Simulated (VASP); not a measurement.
A run of VASP 6.6.1 is set up as follows.

INCAR

```
SYSTEM = LiCoO2
ALGO     = Fast           ! electronic algorithm
EDIFF    = 1E-6           ! SCF threshold, eV
ENCUT    = 500            ! plane-wave cutoff, eV
GGA      = PS             ! functional
ISIF     = 2              ! what is computed and relaxed
ISMEAR   = 0              ! smearing method
ISPIN    = 2              ! spin polarisation
LASPH    = .True.         ! aspherical terms in the spheres
LCHARG   = .False.        ! write CHGCAR
LMAXMIX  = 4              ! l up to which the mixer works
LORBIT   = 11             ! projections on sites
LREAL    = .False.        ! projectors in reciprocal space
LWAVE    = .False.        ! write WAVECAR
MAGMOM   = 2 0 0 0        ! initial moments
NELM     = 120            ! most SCF steps
PREC     = Accurate       ! precision mode
SIGMA    = 0.02           ! smearing width, eV
```

The input KPOINTS:

```
k-points
0
Gamma
  9 9 7
  0 0 0
```

POSCAR

```
LiCoO2
1.0
    2.9935280000      0.0000000000      0.0000000000
    0.0000000000      2.9935280000      0.0000000000
    0.0000000000      0.0000000000      3.8574330000
Co O Li
1 2 1
Direct
    0.5000000000      0.5000000000      0.5000000000
    0.5000000000      0.5000000000      0.0000000000
    0.0000000000      0.0000000000      0.5000000000
    0.0000000000      0.0000000000      0.0000000000
```

Potentials or basis: VASP PAW PBE potentials, release 64 (Co, O, Li).

Run with:

```sh
$ cat potpaw_PBE.64/Co/POTCAR potpaw_PBE.64/O/POTCAR potpaw_PBE.64/Li/POTCAR > POTCAR
$ mpirun -np 1 vasp_std > vasp.out
```

(1) What does it give for the pressure?

(2) What does it give for the net moment?

Results:

(1) -14.7 GPa.

(2) 2.59 μB per cell.

Caveat: the PAW data sets were made with another functional, which shifts forces and pressure a little; a cell with one magnetic atom can't hold antiferromagnetic order, which such compounds often take.

The PBEsol single point behind this (4 atoms in its input) took 24 s (wall time) on one MPI rank of Intel Xeon 6975P-C (Granite Rapids). The host was shared with other jobs, which can slow a run.
